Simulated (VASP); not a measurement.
## Gap of CaB6, level by level

Aim: compute the gap of CaB6 from the cheapest level upwards and hold each value against experiment. The levels: LDA, PBEsol, PBE, r2SCAN, TB-mBJ, AM05, HSE06, PBE-EpsX and r2SCAN0. LASPH is on for some levels and off for others; the table marks which. The start is a cell from a database of measured crystal structures.

Method: LDA; plane waves and PAW (Ca_sv, B), in the first sound run; inputs show where later runs differ, in VASP 6.6.1.

Experimental background.

For CaB6, cubic hexaboride (Al-flux-grown single crystal, chemical potential at bottom of conduction band), “Bulk Band Gaps in Divalent Hexaborides” (2001, arxiv:cond-mat/0107429) gives, by ARPES combined with RIXS and x-ray absorption: band gap (X-point gap between valence band maximum and conduction band minimum) 1.15 eV [Conduction band not seen in ARPES; gap is valence band to Fermi level, with the Fermi …].

The database entry behind the starting cell differs from later determinations by our own check (0.1 to 0.3 % short, old inner coordinate), so it need not match the best structure at ambient conditions.

### Step 1. The starting structure

The structure is cubic, space group Pm-3m (No. 221). The conventional cell has a = 4.145 Å, b = 4.145 Å, c = 4.145 Å, α = 90.00°, β = 90.00°, γ = 90.00°. Nearest to Ca lie 24 B at 3.05 Å. Nearest to B lie 6 B at 1.72 to 2.43 Å and 4 Ca at 3.05 Å. Farther neighbours are not listed.

### Step 2. Bands with LDA

The mesh alone shows little of the dispersion and can miss band extrema, so KPOINTS_OPT adds a path through the symmetry points after the self-consistent cycle. LDA, the lowest rung, knows the local density alone.

INCAR reads:

```
SYSTEM = CaB6
PREC = Accurate
ENCUT = 420
EDIFF = 1E-06
NELM = 100
ISMEAR = 0
SIGMA = 0.02
LREAL = .FALSE.
ALGO = Normal
GGA = CA
NBANDS = 32
LORBIT = 11
LWAVE = .FALSE.
LCHARG = .FALSE.
KPAR = 8
```

POSCAR reads:

```
CaB6
1.0
    4.1450000000      0.0000000000      0.0000000000
    0.0000000000      4.1450000000      0.0000000000
    0.0000000000      0.0000000000      4.1450000000
Ca B
1 6
Direct
    0.5000000000      0.5000000000      0.5000000000
    0.0000000000      0.0000000000      0.2930000000
    0.0000000000      0.0000000000      0.7070000000
    0.2930000000      0.0000000000      0.0000000000
    0.7070000000      0.0000000000      0.0000000000
    0.0000000000      0.2930000000      0.0000000000
    0.0000000000      0.7070000000      0.0000000000
```

KPOINTS reads:

```
Automatic mesh
0
Gamma
4 4 4
0 0 0
```

KPOINTS_OPT reads:

```
Line mode
12
Line-mode
Reciprocal
  0.00000000   0.00000000   0.00000000 GAMMA
  0.00000000   0.50000000   0.00000000 X

  0.00000000   0.50000000   0.00000000 X
  0.50000000   0.50000000   0.00000000 M

  0.50000000   0.50000000   0.00000000 M
  0.00000000   0.00000000   0.00000000 GAMMA

  0.00000000   0.00000000   0.00000000 GAMMA
  0.50000000   0.50000000   0.50000000 R

  0.50000000   0.50000000   0.50000000 R
  0.00000000   0.50000000   0.00000000 X

  0.50000000   0.50000000   0.00000000 M
  0.50000000   0.50000000   0.50000000 R
```

PAW data sets: Ca_sv and B (PBE family, release 64).

The run is started by

```sh
> mpirun -np 8 vasp_std
```

Numbers of over 12 decimals in the logs are rounded to 6 here.

The log of the run:

```text
[banner, memory and clock lines left out]
running    8 mpi-ranks, on    1 nodes
 distrk:  each k-point on    1 cores,    8 groups
 distr:  one band on    1 cores,    1 groups

 POSCAR found type information on POSCAR CaB
 POSCAR found :  2 types and       7 ions
|                                                                             |
|           W    W    AA    RRRRR   N    N  II  N    N   GGGG   !!!           |
|           W    W   A  A   R    R  NN   N  II  NN   N  G    G  !!!           |
|           W    W  A    A  R    R  N N  N  II  N N  N  G       !!!           |
|           W WW W  AAAAAA  RRRRR   N  N N  II  N  N N  G  GGG   !            |
|           WW  WW  A    A  R   R   N   NN  II  N   NN  G    G                |
|           W    W  A    A  R    R  N    N  II  N    N   GGGG   !!!           |
|                                                                             |
|     For optimal performance we recommend to set                             |
|       NCORE = 2 up to number-of-cores-per-socket                            |
|     NCORE specifies how many cores store one orbital (NPAR=cpu/NCORE).      |
|     This setting can greatly improve the performance of VASP for DFT.       |
|     The default, NCORE=1 might be grossly inefficient on modern             |
|     multi-core architectures or massively parallel machines. Do your        |
|     Unfortunately you need to use the default for GW and RPA                |
|     calculations (for HF NCORE is supported but not extensively tested      |
|     yet).                                                                   |
|                                                                             |

|                                                                             |
|               ----> ADVICE to this user running VASP <----                  |
|                                                                             |
|     You enforced a specific xc type in the INCAR file but a different       |
|     [... a line on the potential file left out ...]
|     I HOPE YOU KNOW WHAT YOU ARE DOING!                                     |
|                                                                             |

 LDA part: xc-table for (Slater(with rela. corr.)+CA(PZ))
 , standard interpolation
 POSCAR, INCAR and KPOINTS ok, starting setup
 FFT: planning ... GRIDC
 FFT: planning ... GRID_SOFT
 FFT: planning ... GRID
 WAVECAR not read
 entering main loop
       N       E                     dE             d eps       ncg     rms          rms(c)
DAV:   1     0.118861814490E+03    0.11886E+03   -0.10936E+04   640   0.697E+02
DAV:   2    -0.470311141884E+02   -0.16589E+03   -0.15706E+03   752   0.205E+02
DAV:   3    -0.547848124253E+02   -0.77537E+01   -0.76799E+01  1056   0.388E+01
DAV:   4    -0.549165020427E+02   -0.13169E+00   -0.13157E+00   872   0.375E+00
DAV:   5    -0.549171389960E+02   -0.63695E-03   -0.63694E-03   800   0.289E-01    0.103E+01
DAV:   6    -0.498574621777E+02    0.50597E+01   -0.36891E+00   760   0.961E+00    0.501E+00
DAV:   7    -0.490327562784E+02    0.82471E+00   -0.23845E+00   808   0.639E+00    0.153E+00
DAV:   8    -0.490622730820E+02   -0.29517E-01   -0.76458E-01   752   0.345E+00    0.103E+00
DAV:   9    -0.490128664874E+02    0.49407E-01   -0.46554E-02   768   0.107E+00    0.273E-01
DAV:  10    -0.490093011830E+02    0.35653E-02   -0.20001E-02   840   0.620E-01    0.135E-01
DAV:  11    -0.490090395095E+02    0.26167E-03   -0.34472E-03   752   0.273E-01    0.340E-02
DAV:  12    -0.490090307900E+02    0.87195E-05   -0.10375E-04   752   0.473E-02    0.201E-02
DAV:  13    -0.490090253127E+02    0.54773E-05   -0.18018E-05   752   0.218E-02    0.427E-03
DAV:  14    -0.490090250340E+02    0.27866E-06   -0.12012E-06   640   0.498E-03
   1 F= -.49009025E+02 E0= -.49009016E+02  d E =-.181699E-04
 Start KPOINTS_OPT (optional k-point list driver)
k-point batch [1-10\72]
       N       E                     dE             ncg
DAV:   1    -0.354416442630E+03   -0.26404E+04      640
DAV:   2    -0.189888000227E+04   -0.15445E+04      728
DAV:   3    -0.196704942179E+04   -0.68169E+02     1072
DAV:   4    -0.196840729595E+04   -0.13579E+01      824
DAV:   5    -0.196841156213E+04   -0.42662E-02      800
DAV:   6    -0.196841164083E+04   -0.78699E-04      792
DAV:   7    -0.196841164248E+04   -0.16586E-05      728
DAV:   8    -0.196841164254E+04   -0.54316E-07      528
[...]
k-point batch [71-72\72]
       N       E                     dE             ncg
DAV:   1     0.707231210678E+04   -0.18800E+04      128
DAV:   2     0.673188570063E+04   -0.34043E+03      168
DAV:   3     0.671593751682E+04   -0.15948E+02      200
DAV:   4     0.671578073251E+04   -0.15678E+00      152
DAV:   5     0.671577922108E+04   -0.15114E-02      136
DAV:   6     0.671577919807E+04   -0.23017E-04      160
DAV:   7     0.671577919765E+04   -0.41603E-06      128
```

Elapsed: 11 s, on 8 MPI ranks of AMD EPYC 9R45, shared host; peak memory 1.2 GiB.

The logs omit lines about the potential files and the build; timing stands in the text.

Parts of OUTCAR (step 2):

```text
ion  position               nearest neighbor table
   1  0.500  0.500  0.500-
   2  0.000  0.000  0.293-   3 1.72   4 1.72   5 1.72   6 1.72   7 1.72
   3  0.000  0.000  0.707-   2 1.72   4 1.72   5 1.72   6 1.72   7 1.72
   4  0.293  0.000  0.000-   5 1.72   3 1.72   2 1.72   6 1.72   7 1.72
   5  0.707  0.000  0.000-   4 1.72   3 1.72   2 1.72   6 1.72   7 1.72
   6  0.000  0.293  0.000-   7 1.72   3 1.72   4 1.72   5 1.72   2 1.72
   7  0.000  0.707  0.000-   6 1.72   3 1.72   4 1.72   5 1.72   2 1.72

  LATTYP: Found a simple cubic cell.
 ALAT       =     4.1450000000

 Subroutine GETGRP returns: Found 48 space group operations
 (whereof 48 operations were pure point group operations)

The static configuration has the point symmetry O_h .

 Found     10 irreducible k-points:

   k-points           NKPTS =     10   k-points in BZ     NKDIM =     10   number of bands    NBANDS=     32

   dimension x,y,z NGX =    28 NGY =   28 NGZ =   28
   dimension x,y,z NGXF=    56 NGYF=   56 NGZF=   56

   ENCUT  =  420.0 eV  30.87 Ry    5.56 a.u.   6.93  6.93  6.93*2*pi/ulx,y,z

   NELECT =      28.0000    total number of electrons

 k-points in reciprocal lattice and weights: Automatic mesh
   0.00000000  0.00000000  0.00000000       0.016
   0.25000000  0.00000000  0.00000000       0.094
   0.50000000  0.00000000  0.00000000       0.047
   0.25000000  0.25000000  0.00000000       0.188
   0.50000000  0.25000000  0.00000000       0.188
   0.50000000  0.50000000  0.00000000       0.047
   0.25000000  0.25000000  0.25000000       0.125
   0.50000000  0.25000000  0.25000000       0.188
   0.50000000  0.50000000  0.25000000       0.094
   0.50000000  0.50000000  0.50000000       0.016

 average (electrostatic) potential at core
       1 -45.1844       2 -26.7070       3 -26.7070       4 -26.7070       5 -26.7070
       6 -26.7070       7 -26.7070

 E-fermi :   4.2861

 k-point     1 :       0.0000    0.0000    0.0000
  band No.  band energies     occupation
    ...
     10      -0.5385      2.00000
     11      -0.5385      2.00000
     12       3.8710      2.00000
     13       3.8710      2.00000
     14       3.8710      2.00000
     15       7.4624      0.00000
     16       7.4624      0.00000
     17       7.4624      0.00000
     18       7.6528      0.00000
     19       7.6528      0.00000
    ...

 k-point     2 :       0.2500    0.0000    0.0000
  band No.  band energies     occupation
    ...
     10      -0.3373      2.00000
     11       1.2350      2.00000
     12       2.7801      2.00000
     13       2.7801      2.00000
     14       4.0439      2.00000
     15       5.3113      0.00000
     16       7.9284      0.00000
     17       7.9284      0.00000
     18       8.0301      0.00000
     19       8.5044      0.00000
    ...

 k-point     3 :       0.5000    0.0000    0.0000
  band No.  band energies     occupation
    ...
     10      -0.0944      2.00000
     11       1.9788      2.00000
     12       1.9788      2.00000
     13       2.7482      2.00000
     14       4.2458      1.99564
     15       4.3264      0.00436
     16       7.5558      0.00000
     17       7.5558      0.00000
     18       8.0466      0.00000
     19       8.1225      0.00000
    ...

  Total       -1.5779036     -1.5779036     -1.5779036      0.0000000      0.0000000     -0.0000000
  in kB      -35.4991085    -35.4991085    -35.4991085      0.0000000      0.0000000     -0.0000000
  external PRESSURE =     -35.4991085 kB  Pullay stress =       0.0000000 kB

  energy-cutoff  :      420.00
  volume of cell :       71.22
      direct lattice vectors                 reciprocal lattice vectors
     4.145000000  0.000000000  0.000000000     0.241254524  0.000000000  0.000000000
     0.000000000  4.145000000  0.000000000     0.000000000  0.241254524  0.000000000
     0.000000000  0.000000000  4.145000000     0.000000000  0.000000000  0.241254524

 POSITION                                       TOTAL-FORCE (eV/Angst)
 -----------------------------------------------------------------------------------
      2.07250      2.07250      2.07250         0.000000      0.000000      0.000000
      0.00000      0.00000      1.21448         0.000000      0.000000      1.147294
      0.00000      0.00000      2.93052        -0.000000     -0.000000     -1.147294
      1.21448      0.00000      0.00000         1.147294      0.000000      0.000000
      2.93052      0.00000      0.00000        -1.147294     -0.000000      0.000000
      0.00000      1.21448      0.00000         0.000000      1.147294      0.000000
      0.00000      2.93052      0.00000        -0.000000     -1.147294      0.000000
 -----------------------------------------------------------------------------------
    total drift:                                0.000000      0.000000      0.000000

  FREE ENERGIE OF THE ION-ELECTRON SYSTEM (eV)
  ---------------------------------------------------
  free  energy   TOTEN  =       -49.0090250340 eV

  energy  without entropy=      -49.0090068641  energy(sigma->0) =      -49.00901595

 total charge
# of ion       s       p       d       tot
------------------------------------------
    1        2.011   5.831   0.217   8.059
    2        0.687   1.391   0.000   2.078
    3        0.687   1.391   0.000   2.078
    4        0.687   1.391   0.000   2.078
    5        0.687   1.391   0.000   2.078
    6        0.687   1.391   0.000   2.078
    7        0.687   1.391   0.000   2.078
--------------------------------------------------
tot          6.135  14.177   0.217  20.529

[... 3 further parts left out ...]
```

The PAW data sets were made with PBE, though LDA sets exist; this is a small mismatch. At this level the cell is under a tension of 3.5 GPa, so at these settings it is away from equilibrium.

This step gave:

```
SCF cycles                        : 14
electrons                         : 28
bands                             : 32
irreducible k-points              : 10
symmetry operations               : 48
free energy (TOTEN)               : -49.01 eV
Fermi energy                      : 4.286 eV
pressure                          : -3.550 GPa
metallic                          : no
least gap on mesh and path        : 0.08060 eV
least direct gap on mesh and path : 0.08060 eV
valence top at k                  : 0.5, 0, 0
conduction bottom at k            : 0.5, 0, 0
least direct gap at k             : 0.5, 0, 0
```

Electronic bands along the path, in eV, zero at the valence-band top; v1 is the highest filled band, c1 the lowest empty one:

| point | v4 | v3 | v2 | v1 | c1 | c2 | c3 | c4 |
| --- | --- | --- | --- | --- | --- | --- | --- | --- |
| Γ | -4.78 | -0.38 | -0.38 | -0.38 | 3.22 | 3.22 | 3.22 | 3.41 |
| 0.45 of the way | -3.23 | -1.34 | -1.34 | -0.23 | 1.23 | 3.73 | 3.73 | 3.73 |
| X | -2.27 | -2.27 | -1.50 | 0.00 | 0.08 | 3.31 | 3.31 | 3.80 |
| 0.55 of the way | -2.52 | -2.46 | -1.62 | -1.33 | 1.66 | 3.25 | 4.40 | 4.52 |
| M | -2.59 | -2.59 | -1.22 | -1.22 | 3.28 | 3.28 | 4.01 | 4.40 |
| 0.45 of the way | -2.78 | -2.44 | -1.91 | -1.29 | 2.18 | 2.46 | 4.07 | 4.08 |
| Γ | -4.78 | -0.38 | -0.38 | -0.38 | 3.22 | 3.22 | 3.22 | 3.41 |
| 0.45 of the way | -2.81 | -2.49 | -2.49 | -1.93 | 3.16 | 3.16 | 4.21 | 4.38 |
| R | -4.18 | -0.92 | -0.92 | -0.92 | 4.23 | 4.72 | 4.72 | 4.86 |
| 0.45 of the way | -3.38 | -2.30 | -2.10 | -1.10 | 3.19 | 4.12 | 4.22 | 4.53 |
| X | -2.27 | -2.27 | -1.50 | 0.00 | 0.08 | 3.31 | 3.31 | 3.80 |
| jump to M | -2.59 | -2.59 | -1.22 | -1.22 | 3.28 | 3.28 | 4.01 | 4.40 |
| 0.55 of the way | -3.61 | -2.38 | -0.99 | -0.99 | 4.37 | 4.53 | 4.53 | 4.54 |
| R | -4.18 | -0.92 | -0.92 | -0.92 | 4.23 | 4.72 | 4.72 | 4.86 |

Of the projections kept (Ca, B), the largest for each band there; the rest of the weight can lie on other orbitals:

| point | v4 | v3 | v2 | v1 | c1 | c2 | c3 | c4 |
| --- | --- | --- | --- | --- | --- | --- | --- | --- |
| Γ | B 0.96 | B 0.92 | B 0.92 | B 0.92 | B 1.00 | B 1.00 | B 1.00 | Ca 0.84 |
| X | B 0.98 | B 0.98 | B 0.98 | B 1.00 | Ca 0.54 | Ca 0.64 | Ca 0.64 | Ca 1.00 |
| M | B 0.90 | B 0.90 | B 1.00 | B 1.00 | B 0.91 | B 0.91 | Ca 0.94 | Ca 0.79 |
| Γ | B 0.96 | B 0.92 | B 0.92 | B 0.92 | B 1.00 | B 1.00 | B 1.00 | Ca 0.84 |
| R | B 0.94 | B 0.99 | B 1.00 | B 1.00 | Ca 1.00 | Ca 1.00 | Ca 1.00 | Ca 0.91 |
| X | B 0.98 | B 0.98 | B 0.98 | B 1.00 | Ca 0.54 | Ca 0.64 | Ca 0.64 | Ca 1.00 |

Force by atom:

| atom | x (eV/Å) | y (eV/Å) | z (eV/Å) | size |
| --- | --- | --- | --- | --- |
| Ca1 | 0.00 | 0.00 | 0.00 | 0.00 |
| B2 | 0.00 | 0.00 | 1.15 | 1.15 |
| B3 | 0.00 | 0.00 | -1.15 | 1.15 |
| B4 | 1.15 | 0.00 | 0.00 | 1.15 |
| B5 | -1.15 | 0.00 | 0.00 | 1.15 |
| B6 | 0.00 | 1.15 | 0.00 | 1.15 |
| B7 | 0.00 | -1.15 | 0.00 | 1.15 |

The gap is 0.08 eV, direct at X. The gap lies -1.07 eV from the measured 1.15 eV.

(Part 1 of 6 ends here.)

[Lines on the potential files, build, host, timing and source positions are cut from VASP's logs without a mark.]

[Logs are printed without paths, hosts, clocks, repeated set-up lines and the standing remarks that a program may print on its own settings, such as how far it seeks lower states.]

[Hosts, paths, dates, database ids (printed as entryN), source tags and the programs' standing remarks are cut or masked in the printed files.]

[A measured line is paired with the nearest computed mode of its activity, which favours agreement.]

[In band tables of VASP the shares of atoms and orbitals are scaled to a sum of 1 inside the atoms' spheres.]
